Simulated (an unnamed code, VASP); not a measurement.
# Cross-check of AgBr between VASP and the unnamed code

Wanted: the spread between two codes on one cell, functional and k mesh. The cell is taken from a series of runs on this material, whose earlier steps may have relaxed or scaled it; both programs get it as it stands.

Method: plane waves, with VASP 6.6.1 beside it; dielectric response at PBEsol and single point at PBEsol, in the unnamed code.

### 1. Starting point

Symmetry: Fm-3m, No. 225, cubic system. The conventional cell has a = 5.740 Å, b = 5.740 Å, c = 5.740 Å, α = 90.00°, β = 90.00°, γ = 90.00°. Ag has 6 Br at 2.87 Å nearest. Nearest to Br lie 6 Ag at 2.87 Å. Farther neighbours and most contacts between anions are not listed.

### 2. The unnamed code: dielectric response, PBEsol

The unnamed code runs on its NC files.

The response to a field tests empty states and converges slowly with the mesh.

Contents of input.yaml:

```yaml
crystal:
  lattice:
    - [0.0, 2.87015, 2.87015]
    - [2.87015, 0.0, 2.87015]
    - [2.87015, 2.87015, 0.0]
  atoms:
    - { symbol: Ag, position: [0.0, 0.0, 0.0] }
    - { symbol: Br, position: [0.5, 0.5, 0.5] }
kpoints:
  mp_grid: { grid: [8, 8, 8] }
scf:
  occupations: { method: fixed }
hamiltonian:
  xc: pbesol
  pseudopotentials: { kind: nc }
dielectric:
  method: finite_field
```

Command:

```bash
> dft run input.yaml --threads 4 --pin off --max-ram 8192MiB --backend cpu --events-out ev --progress --plain --runs-dir out
```

Numbers of over 12 decimals in the logs are rounded to 6 here.

Log:

```text
Engine: dft, x86_64-unknown-linux-gnu
Pseudopotentials: kind: nc
Pseudopotential: Ag, nc, valence charge 19, recommended cutoff 1115.666836 eV (normal), Ag.nc.paw (PseudoDojo's, or run here from an input of PseudoDojo's: the run reads no file of this project's for it)
Pseudopotential: Br, nc, valence charge 7, recommended cutoff 625.861884 eV (normal), Br.nc.paw (PseudoDojo's, or run here from an input of PseudoDojo's: the run reads no file of this project's for it)
Functional definition: PBEsol
  exchange = pbesol_x
  correlation = pbesol_c
Crystal: 2 atoms, lattice volume = 47.287 Å³
Basis set: ecut = 1115.666836 eV, 4015 PW (Γ), exchange–correlation on 90×90×90 points (8 copies of the dense FFT grid, shifted against one another)
Bands: 17, of which v1, the nominal top of the filled ones, is band 13 counted from 1 (12 counted from 0)
Symmetry: 1 space group operations
k-points: 512
Non-local potential: Ag, projectors of the file, l = 0: 2, l = 1: 2, l = 2: 2
Non-local potential: Br, projectors of the file, l = 0: 2, l = 1: 2, l = 2: 2
Initial density: superposition of atomic densities (chi_scale 0.1, normalization cell, long waves kept (reshape's long-wave potential 0.00 eV rms))
Initial wavefunctions: pseudopotential atomic-orbital guess
Functional: x = pbesol(κ = 0.804, μ = 0.123457), c = pbesol(β = 0.046)
SCF iter   1: F=—  HF=-4643.568601 eV  |F-HF|=—  |Δ(HF+E_count)|=         —  Δρ=4.78e-2  dr2=1.24e0  ethr=3.10e-3  ⟨swp⟩=4.9  Hψ=36916  notcnv=0  defer=989
preconditioner: auto → none  [insulator: Δε(μ)=0.572 eV  Ē_g=10.971 eV  n_scr=14 (ndim 8)  ℏωp=22.9 eV  f_vac=0.009  ε∞_Penn≈5.4]
SCF iter   2: F=—  HF=-4643.249391 eV  |F-HF|=—  |Δ(HF+E_count)|=   3.19e-1  Δρ=2.53e-2  dr2=2.77e-1  ethr=3.10e-3  ⟨swp⟩=3.5  Hψ=22475  notcnv=0  defer=972
SCF iter   3: F=—  HF=-4643.166528 eV  |F-HF|=—  |Δ(HF+E_count)|=   8.29e-2  Δρ=3.67e-3  dr2=2.55e-3  ethr=1.06e-3  ⟨swp⟩=3.0  Hψ=17097  notcnv=0  defer=980
SCF iter   4: F=—  HF=-4643.166714 eV  |F-HF|=—  |Δ(HF+E_count)|=   1.86e-4  Δρ=1.25e-3  dr2=2.45e-4  ethr=9.82e-6  ⟨swp⟩=2.1  Hψ=15554  notcnv=0  defer=1022
SCF iter   5: F=—  HF=-4643.166775 eV  |F-HF|=—  |Δ(HF+E_count)|=   6.04e-5  Δρ=1.47e-4  dr2=7.67e-6  ethr=9.43e-7  ⟨swp⟩=2.3  Hψ=15414  notcnv=0  defer=997
SCF iter   6: F=—  HF=-4643.166775 eV  |F-HF|=—  |Δ(HF+E_count)|=   1.72e-7  Δρ=2.62e-5  dr2=1.08e-7  ethr=2.95e-8  ⟨swp⟩=2.1  Hψ=13246  notcnv=0  defer=450
SCF iter   7: F=—  HF=-4643.166775 eV  |F-HF|=—  |Δ(HF+E_count)|=   1.69e-8  Δρ=8.75e-6  dr2=2.51e-8  ethr=4.17e-10  ⟨swp⟩=2.0  Hψ=15358  notcnv=0  defer=58
SCF iter   8: F=—  HF=-4643.166775 eV  |F-HF|=—  |Δ(HF+E_count)|=   6.24e-9  Δρ=2.04e-6  dr2=1.48e-9  ethr=9.65e-11  ⟨swp⟩=3.0  Hψ=14265  notcnv=0  defer=58
SCF iter   9: F=—  HF=-4643.166775 eV  |F-HF|=—  |Δ(HF+E_count)|=  4.62e-10  Δρ=3.51e-7  dr2=4.34e-11  ethr=5.69e-12  ⟨swp⟩=2.2  Hψ=14330  notcnv=0  defer=58
SCF iter  10: F=—  HF=-4643.166775 eV  |F-HF|=—  |Δ(HF+E_count)|=  1.46e-11  Δρ=5.55e-8  dr2=1.01e-12  ethr=1.00e-12  ⟨swp⟩=1.1  Hψ=8949  notcnv=0  defer=58
[...]
SCF 1 converged in 11 iterations: F = -4643.166775 eV  dr2 = 2.48e-14
NSCF: frozen V_eff on 56 k-points
Initial density: handed on by an earlier stage of this run
Initial wavefunctions: those handed on with the density
[...]
preconditioner: auto → none  [insulator: Δε(μ)=0.503 eV  Ē_g=10.504 eV  n_scr=14 (ndim 8)  ℏωp=22.9 eV  f_vac=0.018  ε∞_Penn≈5.8]
[...]
SCF 4 converged in 9 iterations: F = -4643.195778 eV  dr2 = 4.97e-15
  Residual-converged pass: ⟨swp⟩=4.0  Hψ=28163  notcnv=0  max |occ|·‖R‖ = 4.9e-9 eV (tolerance 5.0e-9 eV)  dr2=8.02e-15  max |Δocc| = 0.0e0
[...]
SCF 5 converged in 9 iterations: F = -4643.137780 eV  dr2 = 5.57e-15
  Residual-converged pass: ⟨swp⟩=4.0  Hψ=28133  notcnv=0  max |occ|·‖R‖ = 5.0e-9 eV (tolerance 5.0e-9 eV)  dr2=9.50e-15  max |Δocc| = 0.0e0
[...]
SCF 6 converged in 9 iterations: F = -4643.195778 eV  dr2 = 5.01e-15
  Residual-converged pass: ⟨swp⟩=4.0  Hψ=28155  notcnv=0  max |occ|·‖R‖ = 5.0e-9 eV (tolerance 5.0e-9 eV)  dr2=8.26e-15  max |Δocc| = 0.0e0
[...]
SCF iter   1: F=—  HF=-4643.137780 eV  |F-HF|=—  |Δ(HF+E_count)|=         —  Δρ=3.78e-5  dr2=7.66e-7  ethr=1.52e-9  ⟨swp⟩=4.0  Hψ=36736  notcnv=0
SCF iter   2: F=—  HF=-4643.137780 eV  |F-HF|=—  |Δ(HF+E_count)|=   2.47e-7  Δρ=1.48e-5  dr2=6.28e-8  ethr=1.52e-9  ⟨swp⟩=3.0  Hψ=23107  notcnv=0
iter 3 solved again at ethr=1.61e-11 eV; its pass at ethr=2.42e-10 eV (dr2=4.19e-9 eV) is discarded
SCF iter   3: F=—  HF=-4643.137780 eV  |F-HF|=—  |Δ(HF+E_count)|=   8.88e-9  Δρ=3.80e-6  dr2=4.20e-9  ethr=1.61e-11  ⟨swp⟩=2.6  Hψ=39632  notcnv=0  defer=2
SCF iter   4: F=—  HF=-4643.137780 eV  |F-HF|=—  |Δ(HF+E_count)|=  2.46e-11  Δρ=5.70e-7  dr2=1.29e-10  ethr=1.61e-11  ⟨swp⟩=3.0  Hψ=20595  notcnv=0
SCF iter   5: F=—  HF=-4643.137780 eV  |F-HF|=—  |Δ(HF+E_count)|=  1.09e-11  Δρ=1.83e-7  dr2=4.75e-12  ethr=1.00e-12  ⟨swp⟩=3.0  Hψ=21244  notcnv=0
SCF iter   6: F=—  HF=-4643.137780 eV  |F-HF|=—  |Δ(HF+E_count)|=  2.73e-12  Δρ=7.74e-8  dr2=1.61e-12  ethr=1.00e-12  ⟨swp⟩=2.0  Hψ=19456  notcnv=0
SCF iter   7: F=—  HF=-4643.137780 eV  |F-HF|=—  |Δ(HF+E_count)|=  2.73e-12  Δρ=3.58e-8  dr2=3.56e-13  ethr=1.00e-12  ⟨swp⟩=2.0  Hψ=19467  notcnv=0
SCF iter   8: F=—  HF=-4643.137780 eV  |F-HF|=—  |Δ(HF+E_count)|=  9.09e-13  Δρ=1.38e-8  dr2=6.15e-14  ethr=1.00e-12  ⟨swp⟩=2.1  Hψ=19489  notcnv=0
SCF iter   9: F=-4643.137780 eV  HF=-4643.137780 eV  |F-HF|=0.00e0  |Δ(HF+E_count)|=    0.00e0  Δρ=4.36e-9  dr2=5.14e-15  ethr=1.00e-12  ⟨swp⟩=2.1  Hψ=19496  notcnv=0
SCF 7 converged in 9 iterations: F = -4643.137780 eV  dr2 = 5.14e-15
  Residual-converged pass: ⟨swp⟩=4.0  Hψ=28154  notcnv=0  max |occ|·‖R‖ = 4.9e-9 eV (tolerance 5.0e-9 eV)  dr2=8.61e-15  max |Δocc| = 0.0e0
SCF converged after 11 iterations
Free energy (F): -4643.166775 eV
Harris-Foulkes:  -4643.166775 eV  (|F-HF|=9.09e-13)
Internal energy: -4643.166775 eV  (E = F + TS)
E sigma→0 (E₀):  -4643.166775 eV
Fermi energy:    8.118852 eV
--- Per-component energies (eV) ---
  E_band       = -364.335579
  E_kinetic    = 1567.046535
  E_local      = -4141.443102  (includes V_loc(G=0)·N_el)
  E_nonlocal   = 1.357633
  E_hartree    = 1417.373231
  E_xc         = -766.182558
  E_vxc        = -626.043116  (∫ρ·V_xc dr)
  E_ewald      = -2721.318514
  E_smearing   = -0.000000  (= −TS)
  E_closure    = 0.000000  (closes the sum)
  Σ components = -4643.166775   (vs F -4643.166775, Δ=0.00e0)
--- Forces (eV/Å), atoms counted from 1 ---
  atom   1  Ag     0.00000000    -0.00000001     0.00000004
  atom   2  Br     0.00000000     0.00000000    -0.00000001
  max |Σ_I F_I| component: 2.70e-8 eV/Å
--- Band table (eV; the first three rows and the last of 512) ---
  k-point 0: bands = [... 9 lower, 5.3010, 6.1720, 6.1720, 6.1720, 8.6223, 17.9445, 17.9445, 17.9445]
  k-point 1: bands = [... 9 lower, 5.3450, 5.8094, 6.6427, 6.6427, 9.4962, 16.5663, 17.5683, 17.5683]
  k-point 2: bands = [... 9 lower, 5.4540, 5.7833, 7.3430, 7.3430, 10.8579, 15.1477, 16.2433, 16.2433]
  k-point 511: bands = [... 9 lower, 5.3450, 5.8094, 6.6427, 6.6427, 9.4962, 16.5663, 17.5683, 17.5683]
--- Dielectric tensors by a finite field (ions clamped) ---
  Field: 2.500e-3 V/Å, either way along b1, b2, b3
  ε∞ (high-frequency dielectric tensor):
        6.292013     0.002868     0.002868
        0.002867     6.292012     0.002866
        0.002867     0.002866     6.292012
  Born effective charges Z* (e; rows j = field, columns β = displacement; as computed: no symmetry imposed, no sum rule enforced):
    site 0:
         1.52752    0.00000   -0.00000
        -0.00001    1.52753    0.00001
        -0.00001    0.00001    1.52753
    site 1:
        -1.52756   -0.00000    0.00000
         0.00000   -1.52757   -0.00000
         0.00000   -0.00000   -1.52757
  Z* charge neutrality: 4.829e-5 e, the largest element of the charges' sum; this sum is no test of the k-mesh
  Enthalpy's curvature along b1, b2, b3 (eV Å²/V²): -1.382437e0 -1.382437e0 -1.382437e0
  Fourth-order correction along b1, b2, b3 (% of ε∞ − 1 along each): +3.18 +3.18 +3.18: the fourth-order reading above less the second-order reading of the same orbitals, a sign of how coarse the k-mesh is and no bound
```

Elapsed: 2.7 min, on 4 threads of Intel Xeon 6975P-C (Granite Rapids), shared host; peak memory 2.6 GiB.

The column dr2 measures how far the density is from self-consistency, as an energy; F and HF (Harris–Foulkes) agree once it is small.

(Part 1 of 3 ends here.)

[Lines on the potential files, build, host, timing and source positions are cut from VASP's logs without a mark.]

[Logs are printed without paths, hosts, clocks, repeated set-up lines and the standing remarks that a program may print on its own settings, such as how far it seeks lower states.]

[Hosts, paths, dates, database ids (printed as entryN), source tags and the programs' standing remarks are cut or masked in the printed files.]
